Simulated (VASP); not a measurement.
# CrBr2: magnetic orders, part 2 of 3

Wanted: the lowest of several collinear orders of CrBr2. The start is a computed cell from the Materials Project.

VASP 6.6.1, plane waves and PAW; the level of theory is named at each step.

So far, largest spin moment in the PAW sphere (μB): step 2 (magnetic order, 3 atoms, start order ferro) 3.80.

**3. Magnetic order, 6 atoms, start order antiferro q=(1/2,1/2,0)**

This step: PBE, DFT+U (Cr d 3.5 eV), spin-polarised, from moments of both signs; plane waves and PAW (Cr_pv, Br) (VASP 6.6.1).

System of this step: CrBr2. It takes space group C2/m (No. 12, monoclinic). The conventional cell has a = 7.489 Å, b = 3.662 Å, c = 6.507 Å, α = 90.00°, β = 96.41°, γ = 90.00°. Nearest to Cr lie 6 Br at 2.55 to 3.20 Å. Nearest to Br lie 3 Cr at 2.55 to 3.20 Å. Farther neighbours and most contacts between anions are not listed.

Contents of INCAR:

```
SYSTEM = CrBr2
PREC = Accurate
ENCUT = 350
EDIFF = 1E-06
NELM = 150
ISMEAR = -1
SIGMA = 0.05
LREAL = .FALSE.
ALGO = Normal
GGA = PE
NBANDS = 35
ISPIN = 2
MAGMOM = 3 -3 0 0 0 0
LDAU = .TRUE.
LDAUTYPE = 2
LDAUL = 2 -1
LDAUU = 3.5 0
LDAUJ = 0 0
LDAUPRINT = 1
LASPH = .TRUE.
LMAXMIX = 4
LORBIT = 11
LWAVE = .FALSE.
LCHARG = .TRUE.
KPAR = 4
AMIX = 0.2
BMIX = 1E-04
AMIX_MAG = 0.8
BMIX_MAG = 1E-04
```

Contents of POSCAR:

```
CrBr2
1.0
    7.4893380000     -3.6621100000      0.0000000000
    7.4893380000      0.0000000000      0.0000000000
   -0.7268470000      0.0000000000      6.4659460000
Cr Br
2 4
Direct
    0.0000000000      0.0000000000      0.0000000000
    0.5000000000      0.0000000000      0.0000000000
    0.0000000000      0.6457740000      0.2332280000
    0.5000000000      0.6457740000      0.2332280000
    0.0000000000      0.3542260000      0.7667720000
    0.5000000000      0.3542260000      0.7667720000
```

Contents of KPOINTS:

```
Automatic mesh
0
Gamma
5 10 6
0 0 0
```

The projector-augmented-wave data sets are Cr_pv and Br (PBE family, release 64).

Launch:

```bash
mpirun -np 4 vasp_std
```

The log of the run:

```text
[banner, memory and clock lines left out]
running    4 mpi-ranks, on    1 nodes
 distrk:  each k-point on    1 cores,    4 groups
 distr:  one band on    1 cores,    1 groups

 POSCAR found type information on POSCAR CrBr
 POSCAR found :  2 types and       6 ions
 LDA part: xc-table for (Slater+PW92), standard interpolation
 POSCAR, INCAR and KPOINTS ok, starting setup
 FFT: planning ... GRIDC
 FFT: planning ... GRID_SOFT
 FFT: planning ... GRID
 WAVECAR not read
 entering main loop
       N       E                     dE             d eps       ncg     rms          rms(c)
DAV:   1     0.384027455626E+03    0.38403E+03   -0.21278E+04 16016   0.987E+02
DAV:   2     0.103905251266E+02   -0.37364E+03   -0.35956E+03 15743   0.291E+02
DAV:   3    -0.228793667010E+02   -0.33270E+02   -0.32875E+02 15674   0.871E+01
DAV:   4    -0.236345557601E+02   -0.75519E+00   -0.75324E+00 16569   0.137E+01
DAV:   5    -0.236575866586E+02   -0.23031E-01   -0.23024E-01 20230   0.214E+00    0.134E+01
DAV:   6    -0.263505646141E+02   -0.26930E+01   -0.78022E+00 15698   0.156E+01    0.981E+00
DAV:   7    -0.267941346928E+02   -0.44357E+00   -0.97520E-01 15473   0.521E+00    0.687E+00
DAV:   8    -0.268613902537E+02   -0.67256E-01   -0.18974E-01 16839   0.291E+00    0.419E+00
DAV:   9    -0.269233787629E+02   -0.61989E-01   -0.80173E-02 18352   0.209E+00    0.165E+00
DAV:  10    -0.269413497368E+02   -0.17971E-01   -0.22233E-02 17050   0.106E+00    0.847E-01
DAV:  11    -0.269409883559E+02    0.36138E-03   -0.60175E-03 16631   0.341E-01    0.496E-01
DAV:  12    -0.269413858533E+02   -0.39750E-03   -0.24023E-03 16647   0.251E-01    0.196E-01
DAV:  13    -0.269412811205E+02    0.10473E-03   -0.40009E-04 15737   0.127E-01    0.822E-02
DAV:  14    -0.269413111606E+02   -0.30040E-04   -0.74835E-05 16478   0.538E-02    0.249E-02
DAV:  15    -0.269413102190E+02    0.94163E-06   -0.27484E-05 15422   0.233E-02    0.134E-02
DAV:  16    -0.269413115933E+02   -0.13744E-05   -0.39721E-06 14640   0.122E-02    0.580E-03
DAV:  17    -0.269413119628E+02   -0.36950E-06   -0.37009E-07  8262   0.349E-03
   1 F= -.26941312E+02 E0= -.26941312E+02  d E =-.270639E-10  mag=     0.0000
```

Wall time 3.6 min (4 MPI ranks of Intel Xeon 6975P-C (Granite Rapids), shared host); peak memory 2.9 GiB; 14 min of CPU time.

Parts of OUTCAR (step 3):

```text
  LATTYP: Found a simple monoclinic cell.
 ALAT       =     6.5066707490
 B/A-ratio  =     0.5628239297
 C/A-ratio  =     1.1510245852
 COS(beta)  =    -0.1117079729

The static configuration has the point symmetry C_2h.

 Found     96 irreducible k-points:

   k-points           NKPTS =     96   k-points in BZ     NKDIM =     96   number of bands    NBANDS=     35

   dimension x,y,z NGX =    54 NGY =   48 NGZ =   40
   dimension x,y,z NGXF=   108 NGYF=   96 NGZF=   80

   ENCUT  =  350.0 eV  25.72 Ry    5.07 a.u.  12.72 11.42  9.93*2*pi/ulx,y,z

   NELECT =      52.0000    total number of electrons

atom =   1  type =  1  l = 2

 onsite density matrix

spin component  1

  0.7302 -0.3031  0.0000  0.0000  0.0000
 -0.3031  0.4268  0.0000 -0.0000  0.0000
  0.0000  0.0000  0.9208  0.0018  0.0002
  0.0000 -0.0000  0.0018  0.9184  0.0005
  0.0000  0.0000  0.0002  0.0005  0.9202

spin component  2

  0.0427  0.0486  0.0000  0.0000 -0.0000
  0.0486  0.0919 -0.0000 -0.0000 -0.0000
  0.0000 -0.0000  0.0142  0.0025  0.0017
  0.0000 -0.0000  0.0025  0.0239 -0.0085
 -0.0000 -0.0000  0.0017 -0.0085  0.0234

 occupancies and eigenvectors

  o =  0.0117  v =  0.0000  0.0000  0.0000  0.0000  0.0000  0.0000  0.0000 -0.7648  0.4660  0.4448      0.0000  0.0000  0.0000  0.0000  0.0000  0.0000  0.0000  0.0000  0.0000  0.0000
  o =  0.0129  v =  0.0000  0.0000  0.0000  0.0000  0.0000 -0.8520  0.5236  0.0000  0.0000 -0.0000      0.0000  0.0000  0.0000  0.0000  0.0000  0.0000  0.0000  0.0000  0.0000  0.0000
  o =  0.0177  v =  0.0000  0.0000  0.0000  0.0000  0.0000  0.0000  0.0000  0.6432  0.5131  0.5683      0.0000  0.0000  0.0000  0.0000  0.0000  0.0000  0.0000  0.0000  0.0000  0.0000
  o =  0.0321  v =  0.0000  0.0000  0.0000  0.0000  0.0000  0.0000 -0.0000  0.0366  0.7208 -0.6922      0.0000  0.0000  0.0000  0.0000  0.0000  0.0000  0.0000  0.0000  0.0000  0.0000
  o =  0.1217  v =  0.0000  0.0000  0.0000  0.0000  0.0000 -0.5236 -0.8520 -0.0000 -0.0000  0.0000      0.0000  0.0000  0.0000  0.0000  0.0000  0.0000  0.0000  0.0000  0.0000  0.0000
  o =  0.2396  v =  0.5256  0.8508 -0.0000 -0.0000 -0.0000  0.0000  0.0000  0.0000  0.0000  0.0000      0.0000  0.0000  0.0000  0.0000  0.0000  0.0000  0.0000  0.0000  0.0000  0.0000
  o =  0.9174  v =  0.0000 -0.0000  0.4626 -0.8754  0.1401  0.0000  0.0000  0.0000  0.0000  0.0000      0.0000  0.0000  0.0000  0.0000  0.0000  0.0000  0.0000  0.0000  0.0000  0.0000
  o =  0.9174  v = -0.8508  0.5256 -0.0000 -0.0000 -0.0000  0.0000  0.0000  0.0000  0.0000  0.0000      0.0000  0.0000  0.0000  0.0000  0.0000  0.0000  0.0000  0.0000  0.0000  0.0000
  o =  0.9201  v =  0.0000 -0.0000  0.2923  0.0015 -0.9563  0.0000  0.0000  0.0000  0.0000  0.0000      0.0000  0.0000  0.0000  0.0000  0.0000  0.0000  0.0000  0.0000  0.0000  0.0000
  o =  0.9219  v =  0.0000 -0.0000 -0.8370 -0.4833 -0.2565  0.0000  0.0000  0.0000  0.0000  0.0000      0.0000  0.0000  0.0000  0.0000  0.0000  0.0000  0.0000  0.0000  0.0000  0.0000

atom =   2  type =  1  l = 2

 onsite density matrix

spin component  1

  0.0427  0.0486  0.0000 -0.0000  0.0000
  0.0486  0.0919 -0.0000 -0.0000  0.0000
  0.0000 -0.0000  0.0142  0.0025  0.0017
 -0.0000 -0.0000  0.0025  0.0239 -0.0085
  0.0000  0.0000  0.0017 -0.0085  0.0234

spin component  2

  0.7302 -0.3031 -0.0000  0.0000  0.0000
 -0.3031  0.4268  0.0000 -0.0000  0.0000
 -0.0000  0.0000  0.9208  0.0018  0.0002
  0.0000 -0.0000  0.0018  0.9184  0.0005
  0.0000  0.0000  0.0002  0.0005  0.9202

 occupancies and eigenvectors

  o =  0.0117  v =  0.0000  0.0000 -0.7648  0.4660  0.4448  0.0000  0.0000  0.0000  0.0000  0.0000      0.0000  0.0000  0.0000  0.0000  0.0000  0.0000  0.0000  0.0000  0.0000  0.0000
  o =  0.0129  v = -0.8520  0.5236  0.0000 -0.0000  0.0000  0.0000  0.0000  0.0000  0.0000  0.0000      0.0000  0.0000  0.0000  0.0000  0.0000  0.0000  0.0000  0.0000  0.0000  0.0000
  o =  0.0177  v =  0.0000  0.0000  0.6432  0.5131  0.5683  0.0000  0.0000  0.0000  0.0000  0.0000      0.0000  0.0000  0.0000  0.0000  0.0000  0.0000  0.0000  0.0000  0.0000  0.0000
  o =  0.0321  v =  0.0000 -0.0000 -0.0366 -0.7208  0.6922  0.0000  0.0000  0.0000  0.0000  0.0000      0.0000  0.0000  0.0000  0.0000  0.0000  0.0000  0.0000  0.0000  0.0000  0.0000
  o =  0.1217  v = -0.5236 -0.8520 -0.0000  0.0000 -0.0000  0.0000  0.0000  0.0000  0.0000  0.0000      0.0000  0.0000  0.0000  0.0000  0.0000  0.0000  0.0000  0.0000  0.0000  0.0000
  o =  0.2396  v =  0.0000  0.0000  0.0000  0.0000  0.0000  0.5256  0.8508  0.0000 -0.0000 -0.0000      0.0000  0.0000  0.0000  0.0000  0.0000  0.0000  0.0000  0.0000  0.0000  0.0000
  o =  0.9174  v =  0.0000  0.0000  0.0000  0.0000  0.0000  0.0000  0.0000 -0.4626  0.8754 -0.1401      0.0000  0.0000  0.0000  0.0000  0.0000  0.0000  0.0000  0.0000  0.0000  0.0000
  o =  0.9174  v =  0.0000  0.0000  0.0000  0.0000  0.0000 -0.8508  0.5256  0.0000 -0.0000 -0.0000      0.0000  0.0000  0.0000  0.0000  0.0000  0.0000  0.0000  0.0000  0.0000  0.0000
  o =  0.9201  v =  0.0000  0.0000  0.0000  0.0000  0.0000  0.0000 -0.0000  0.2923  0.0015 -0.9563      0.0000  0.0000  0.0000  0.0000  0.0000  0.0000  0.0000  0.0000  0.0000  0.0000
  o =  0.9219  v =  0.0000  0.0000  0.0000  0.0000  0.0000  0.0000  0.0000  0.8370  0.4833  0.2565      0.0000  0.0000  0.0000  0.0000  0.0000  0.0000  0.0000  0.0000  0.0000  0.0000

 E-fermi :   2.0567

 spin component 1
 k-point     1 :       0.0000    0.0000    0.0000
  band No.  band energies     occupation
    ...
     22      -0.2043      1.00000
     23      -0.1981      1.00000
     24      -0.1143      1.00000
     25       0.3522      1.00000
     26       0.7899      1.00000
     27       3.6351      0.00000
     28       4.6545      0.00000
     29       4.7659      0.00000
     30       5.7093      0.00000
     31       6.1089      0.00000
    ...

 k-point     2 :       0.2000    0.0000    0.0000
  band No.  band energies     occupation
    ...
     22      -0.3227      1.00000
     23      -0.1821      1.00000
     24       0.1977      1.00000
     25       0.2302      1.00000
     26       0.7235      1.00000
     27       3.2938      0.00000
     28       5.3184      0.00000
     29       5.4479      0.00000
     30       5.5346      0.00000
     31       5.8974      0.00000
    ...

 k-point     3 :       0.4000    0.0000    0.0000
  band No.  band energies     occupation
    ...
     22      -0.8021      1.00000
     23      -0.4287      1.00000
     24      -0.2702      1.00000
     25       0.5137      1.00000
     26       0.6393      1.00000
     27       3.5645      0.00000
     28       5.4955      0.00000
     29       5.7727      0.00000
     30       5.8491      0.00000
     31       5.9831      0.00000
    ...

 k-point     4 :      -0.0000    0.1000    0.0000
  band No.  band energies     occupation
    ...
     22      -0.2672      1.00000
     23      -0.1556      1.00000
     24      -0.0181      1.00000
     25       0.3404      1.00000
     26       0.7603      1.00000
     27       3.4666      0.00000
     28       4.9472      0.00000
     29       5.0309      0.00000
     30       5.5520      0.00000
     31       6.0159      0.00000
    ...

  Total        0.3261962      2.1383094      1.6188458      0.0000000      0.0000000      0.9309781
  in kB        2.9470164     19.3185375     14.6254483      0.0000000      0.0000000      8.4109135
  external PRESSURE =      12.2970008 kB  Pullay stress =       0.0000000 kB

  energy-cutoff  :      350.00
  volume of cell :      177.34
      direct lattice vectors                 reciprocal lattice vectors
     7.489338000 -3.662110000  0.000000000     0.000000000 -0.273066620  0.000000000
     7.489338000  0.000000000  0.000000000     0.133523150  0.273066620  0.015009544
    -0.726847000  0.000000000  6.465946000     0.000000000  0.000000000  0.154656411

 POSITION                                       TOTAL-FORCE (eV/Angst)
 -----------------------------------------------------------------------------------
      0.00000      0.00000      0.00000        -0.000000     -0.000000     -0.000000
      3.74467     -1.83106      0.00000        -0.000000     -0.000000     -0.000000
      4.66690      0.00000      1.50804         0.146687      0.000000      0.189609
      8.41157     -1.83106      1.50804         0.146687      0.000000      0.189609
      2.09559      0.00000      4.95791        -0.146687      0.000000     -0.189609
      5.84026     -1.83106      4.95791        -0.146687     -0.000000     -0.189609
 -----------------------------------------------------------------------------------
    total drift:                                0.000000     -0.000000      0.000000

  FREE ENERGIE OF THE ION-ELECTRON SYSTEM (eV)
  ---------------------------------------------------
  free  energy   TOTEN  =       -26.9413119628 eV

  energy  without entropy=      -26.9413119628  energy(sigma->0) =      -26.94131196

 total charge
# of ion       s       p       d       tot
------------------------------------------
    1        0.220   6.152   4.092  10.464
    2        0.220   6.152   4.092  10.464
    3        1.610   3.268   0.018   4.895
    4        1.610   3.268   0.018   4.895
    5        1.610   3.268   0.018   4.895
    6        1.610   3.268   0.018   4.895
--------------------------------------------------
tot          6.878  25.377   8.256  40.511

 magnetization (x)
# of ion       s       p       d       tot
------------------------------------------
    1        0.062   0.026   3.709   3.797
    2       -0.062  -0.026  -3.709  -3.797
    3        0.004   0.060  -0.005   0.059
    4       -0.004  -0.060   0.005  -0.059
    5        0.004   0.060  -0.005   0.059
    6       -0.004  -0.060   0.005  -0.059
--------------------------------------------------
tot          0.000   0.000   0.000   0.000

[... 1 part as in an earlier step ...]

[... 6 further parts left out ...]
```

The magnetic state follows from one typed start and may not be the lowest.

This step gave:

```yaml
electronic_cycles: 17
electrons: 52
free_energy_toten: -26.94 eV
fermi_energy: 2.057 eV
gap_on_the_k_mesh: 2.451 eV
least_direct_gap_on_the_k_mesh: 2.478 eV
```

Spin moment in the PAW sphere by atom:

| atom | spin moment in the PAW sphere (μB) |
| --- | --- |
| Cr1 | 3.80 |
| Cr2 | -3.80 |
| Br3 | 0.06 |
| Br4 | -0.06 |
| Br5 | 0.06 |
| Br6 | -0.06 |

Force by atom:

| atom | x (eV/Å) | y (eV/Å) | z (eV/Å) | size |
| --- | --- | --- | --- | --- |
| Cr1 | 0.000 | 0.000 | 0.000 | 0.000 |
| Cr2 | 0.000 | 0.000 | 0.000 | 0.000 |
| Br3 | 0.147 | 0.000 | 0.190 | 0.240 |
| Br4 | 0.147 | 0.000 | 0.190 | 0.240 |
| Br5 | -0.147 | 0.000 | -0.190 | 0.240 |
| Br6 | -0.147 | 0.000 | -0.190 | 0.240 |

Spin density in the bc plane at fractional x = 0.000, with atoms of Cr and Br within 0.2 Å of it.

Values in e/Å³, 10 rows by 16 columns, each cell a mean:
```
2.3 0.7 0.1 0.0 0.0 0.0 0.0 0.0 0.0 0.0 0.0 0.0 0.0 0.1 0.4 1.8
0.2 0.1 0.0 0.0 0.0 0.0 0.0 0.0 0.0 0.0 0.0 0.0 0.0 0.0 0.1 0.2
0.0 0.0 0.0 0.0 0.0 0.0 0.0 0.0 0.0 0.0 0.0 0.0 0.0 0.0 0.0 0.0
0.0 0.0 0.0 0.0 0.0 0.0 0.0 0.0 0.0 0.0 0.0 0.0 0.0 0.0 0.0 0.0
0.0 0.0 0.0 0.0 0.0 0.0 0.0 0.0 0.0 0.0 0.0 0.0 0.0 0.0 0.0 0.0
0.0 0.0 0.0 0.0 0.0 0.0 0.0 0.0 0.0 0.0 0.0 0.0 0.0 0.0 0.0 0.0
0.0 0.0 0.0 0.0 0.0 0.0 0.0 0.0 0.0 0.0 0.0 0.0 0.0 0.0 0.0 0.0
0.0 0.0 0.0 0.0 0.0 0.0 0.0 0.0 0.0 0.0 0.0 0.0 0.0 0.0 0.0 0.0
0.5 0.2 0.1 0.0 0.0 0.0 0.0 0.0 0.0 0.0 0.0 0.0 0.0 0.0 0.1 0.3
3.3 1.3 0.2 0.0 0.0 0.0 0.0 0.0 0.0 0.0 0.0 0.0 0.0 0.1 0.5 2.4
```
Columns run along b (7.5 Å), rows up along c (6.5 Å). Atoms in or near the plane, at fractional coordinates: Cr at (0.00, 0.00), Br at (0.65, 0.23), Br at (0.35, 0.77).

Valence density in the bc plane at fractional x = 0.000, with atoms of Cr and Br within 0.2 Å of it. It is the smooth field of the valence electrons, not physical close to the nuclei.

Values in units of 1e0 e/Å³, 10 rows by 16 columns, each cell a mean:
```
6.2 1.8 0.2 0.1 0.3 0.5 0.5 0.3 0.1 0.1 0.0 0.0 0.0 0.1 1.0 5.1
0.3 0.1 0.1 0.3 0.9 0.8 0.8 0.9 0.3 0.1 0.0 0.0 0.0 0.1 0.2 0.3
0.0 0.0 0.1 0.4 1.1 0.4 0.7 0.9 0.2 0.1 0.0 0.0 0.0 0.1 0.1 0.1
0.0 0.0 0.0 0.2 0.6 0.8 0.7 0.3 0.1 0.0 0.0 0.0 0.0 0.0 0.0 0.0
0.0 0.0 0.0 0.0 0.1 0.1 0.1 0.0 0.0 0.0 0.0 0.0 0.0 0.0 0.0 0.0
0.0 0.0 0.0 0.0 0.0 0.0 0.0 0.0 0.1 0.1 0.2 0.2 0.1 0.0 0.0 0.0
0.0 0.0 0.0 0.0 0.0 0.0 0.0 0.1 0.3 0.8 1.0 1.0 0.5 0.1 0.0 0.0
0.1 0.1 0.1 0.1 0.0 0.0 0.0 0.1 0.7 0.9 0.0 0.9 0.8 0.2 0.1 0.1
1.2 0.5 0.1 0.1 0.0 0.0 0.0 0.1 0.5 0.9 0.9 0.9 0.4 0.1 0.2 0.7
9.2 3.4 0.3 0.1 0.0 0.1 0.1 0.1 0.2 0.3 0.3 0.2 0.1 0.1 1.1 6.6
```
Columns run along b (7.5 Å), rows up along c (6.5 Å). Atoms in or near the plane, at fractional coordinates: Cr at (0.00, 0.00), Br at (0.65, 0.23), Br at (0.35, 0.77).

The largest moment at the end is 3.80 μB, and the moments of the cell sum to 0.00 μB.

**4. Magnetic order, 6 atoms, start order antiferro q=(0,1/2,0)**

INCAR, as its differences from that of step 3:

```diff
@@ -23,3 +23,3 @@
 LWAVE = .FALSE.
-LCHARG = .TRUE.
+LCHARG = .FALSE.
 KPAR = 4
```

Contents of POSCAR:

```
CrBr2
1.0
    3.7446690000     -1.8310550000      0.0000000000
    7.4893380000      3.6621100000      0.0000000000
   -0.7268470000      0.0000000000      6.4659460000
Cr Br
2 4
Direct
    0.0000000000      0.0000000000      0.0000000000
    0.0000000000      0.5000000000      0.0000000000
    0.6457740000      0.3228870000      0.2332280000
    0.6457740000      0.8228870000      0.2332280000
    0.3542260000      0.1771130000      0.7667720000
    0.3542260000      0.6771130000      0.7667720000
```

Contents of KPOINTS:

```
Automatic mesh
0
Gamma
10 5 6
0 0 0
```

Launch:

```bash
mpirun -np 4 vasp_std
```

The log of the run:

```text
[banner, memory and clock lines left out]
running    4 mpi-ranks, on    1 nodes
[...]
LDA part: xc-table for (Slater+PW92), standard interpolation
|                                                                             |
|           W    W    AA    RRRRR   N    N  II  N    N   GGGG   !!!           |
|           W    W   A  A   R    R  NN   N  II  NN   N  G    G  !!!           |
|           W    W  A    A  R    R  N N  N  II  N N  N  G       !!!           |
|           W WW W  AAAAAA  RRRRR   N  N N  II  N  N N  G  GGG   !            |
|           WW  WW  A    A  R   R   N   NN  II  N   NN  G    G                |
|           W    W  A    A  R    R  N    N  II  N    N   GGGG   !!!           |
|                                                                             |
|     Your reciprocal lattice and k-lattice belong to different lattice       |
|     classes:                                                                |
|                                                                             |
|        The reciprocal lattice is triclinic,                                 |
|        whereas your k-lattice is base-centered monoclinic.                  |
|                                                                             |
|     Results are often still useful ...                                      |
|                                                                             |

 POSCAR, INCAR and KPOINTS ok, starting setup
[...]
entering main loop
       N       E                     dE             d eps       ncg     rms          rms(c)
DAV:   1     0.384808423960E+03    0.38481E+03   -0.21293E+04 25232   0.988E+02
DAV:   2     0.996377081036E+01   -0.37484E+03   -0.36142E+03 25219   0.291E+02
DAV:   3    -0.229476360547E+02   -0.32911E+02   -0.32538E+02 24755   0.871E+01
DAV:   4    -0.236918542354E+02   -0.74422E+00   -0.74215E+00 26391   0.135E+01
[...]
DAV:  15    -0.269355442923E+02    0.18461E-05   -0.29951E-05 24689   0.239E-02    0.140E-02
DAV:  16    -0.269355459356E+02   -0.16433E-05   -0.49771E-06 24663   0.149E-02    0.565E-03
DAV:  17    -0.269355462923E+02   -0.35671E-06   -0.49361E-07 13232   0.474E-03
   1 F= -.26935546E+02 E0= -.26935546E+02  d E =-.646353E-10  mag=     0.0000
```

It took 2.8 min on 4 MPI ranks; peak memory 3.2 GiB.

From OUTCAR (step 4):

```text
  Total        0.3857549      1.8449989      1.7543504     -0.0650992     -0.0220933      1.0834511
  in kB        3.4850992     16.6686262     15.8496626     -0.5881383     -0.1996021      9.7884294
  external PRESSURE =      12.0011293 kB  Pullay stress =       0.0000000 kB

 POSITION                                       TOTAL-FORCE (eV/Angst)
 -----------------------------------------------------------------------------------
      0.00000      0.00000      0.00000        -0.000000      0.000000      0.000000
      3.74467      1.83106      0.00000        -0.000000      0.000000      0.000000
      4.66690      0.00000      1.50804         0.171472     -0.003401      0.211261
      8.41157      1.83106      1.50804         0.171472     -0.003401      0.211261
      2.09559      0.00000      4.95791        -0.171472      0.003401     -0.211261
      5.84026      1.83106      4.95791        -0.171472      0.003401     -0.211261
 -----------------------------------------------------------------------------------
    total drift:                                0.000000      0.000000     -0.000000

  FREE ENERGIE OF THE ION-ELECTRON SYSTEM (eV)
  ---------------------------------------------------
  free  energy   TOTEN  =       -26.9355462923 eV

  energy  without entropy=      -26.9355462922  energy(sigma->0) =      -26.93554629

 magnetization (x)
# of ion       s       p       d       tot
------------------------------------------
    1        0.056   0.024   3.706   3.786
    2       -0.056  -0.024  -3.706  -3.786
    3       -0.002  -0.009  -0.001  -0.011
    4        0.002   0.009   0.001   0.011
    5        0.002   0.009   0.001   0.011
    6       -0.002  -0.009  -0.001  -0.011
--------------------------------------------------
tot          0.000   0.000   0.000   0.000

[... 3 further parts left out ...]
[key lines of the parts left out:]
E-fermi :   2.0839
```

The largest moment at the end is 3.79 μB, and the moments of the cell sum to 0.00 μB.

(Part 2 of 3 ends here.)

[Lines on the potential files, build, host, timing and source positions are cut from VASP's logs without a mark.]

[Logs are printed without paths, hosts, clocks, repeated set-up lines and the standing remarks that a program may print on its own settings, such as how far it seeks lower states.]

[Hosts, paths, dates, database ids (printed as entryN), source tags and the programs' standing remarks are cut or masked in the printed files.]

[Runs that stopped without an error message from VASP are left out.]

[In band tables of VASP the shares of atoms and orbitals are scaled to a sum of 1 inside the atoms' spheres.]
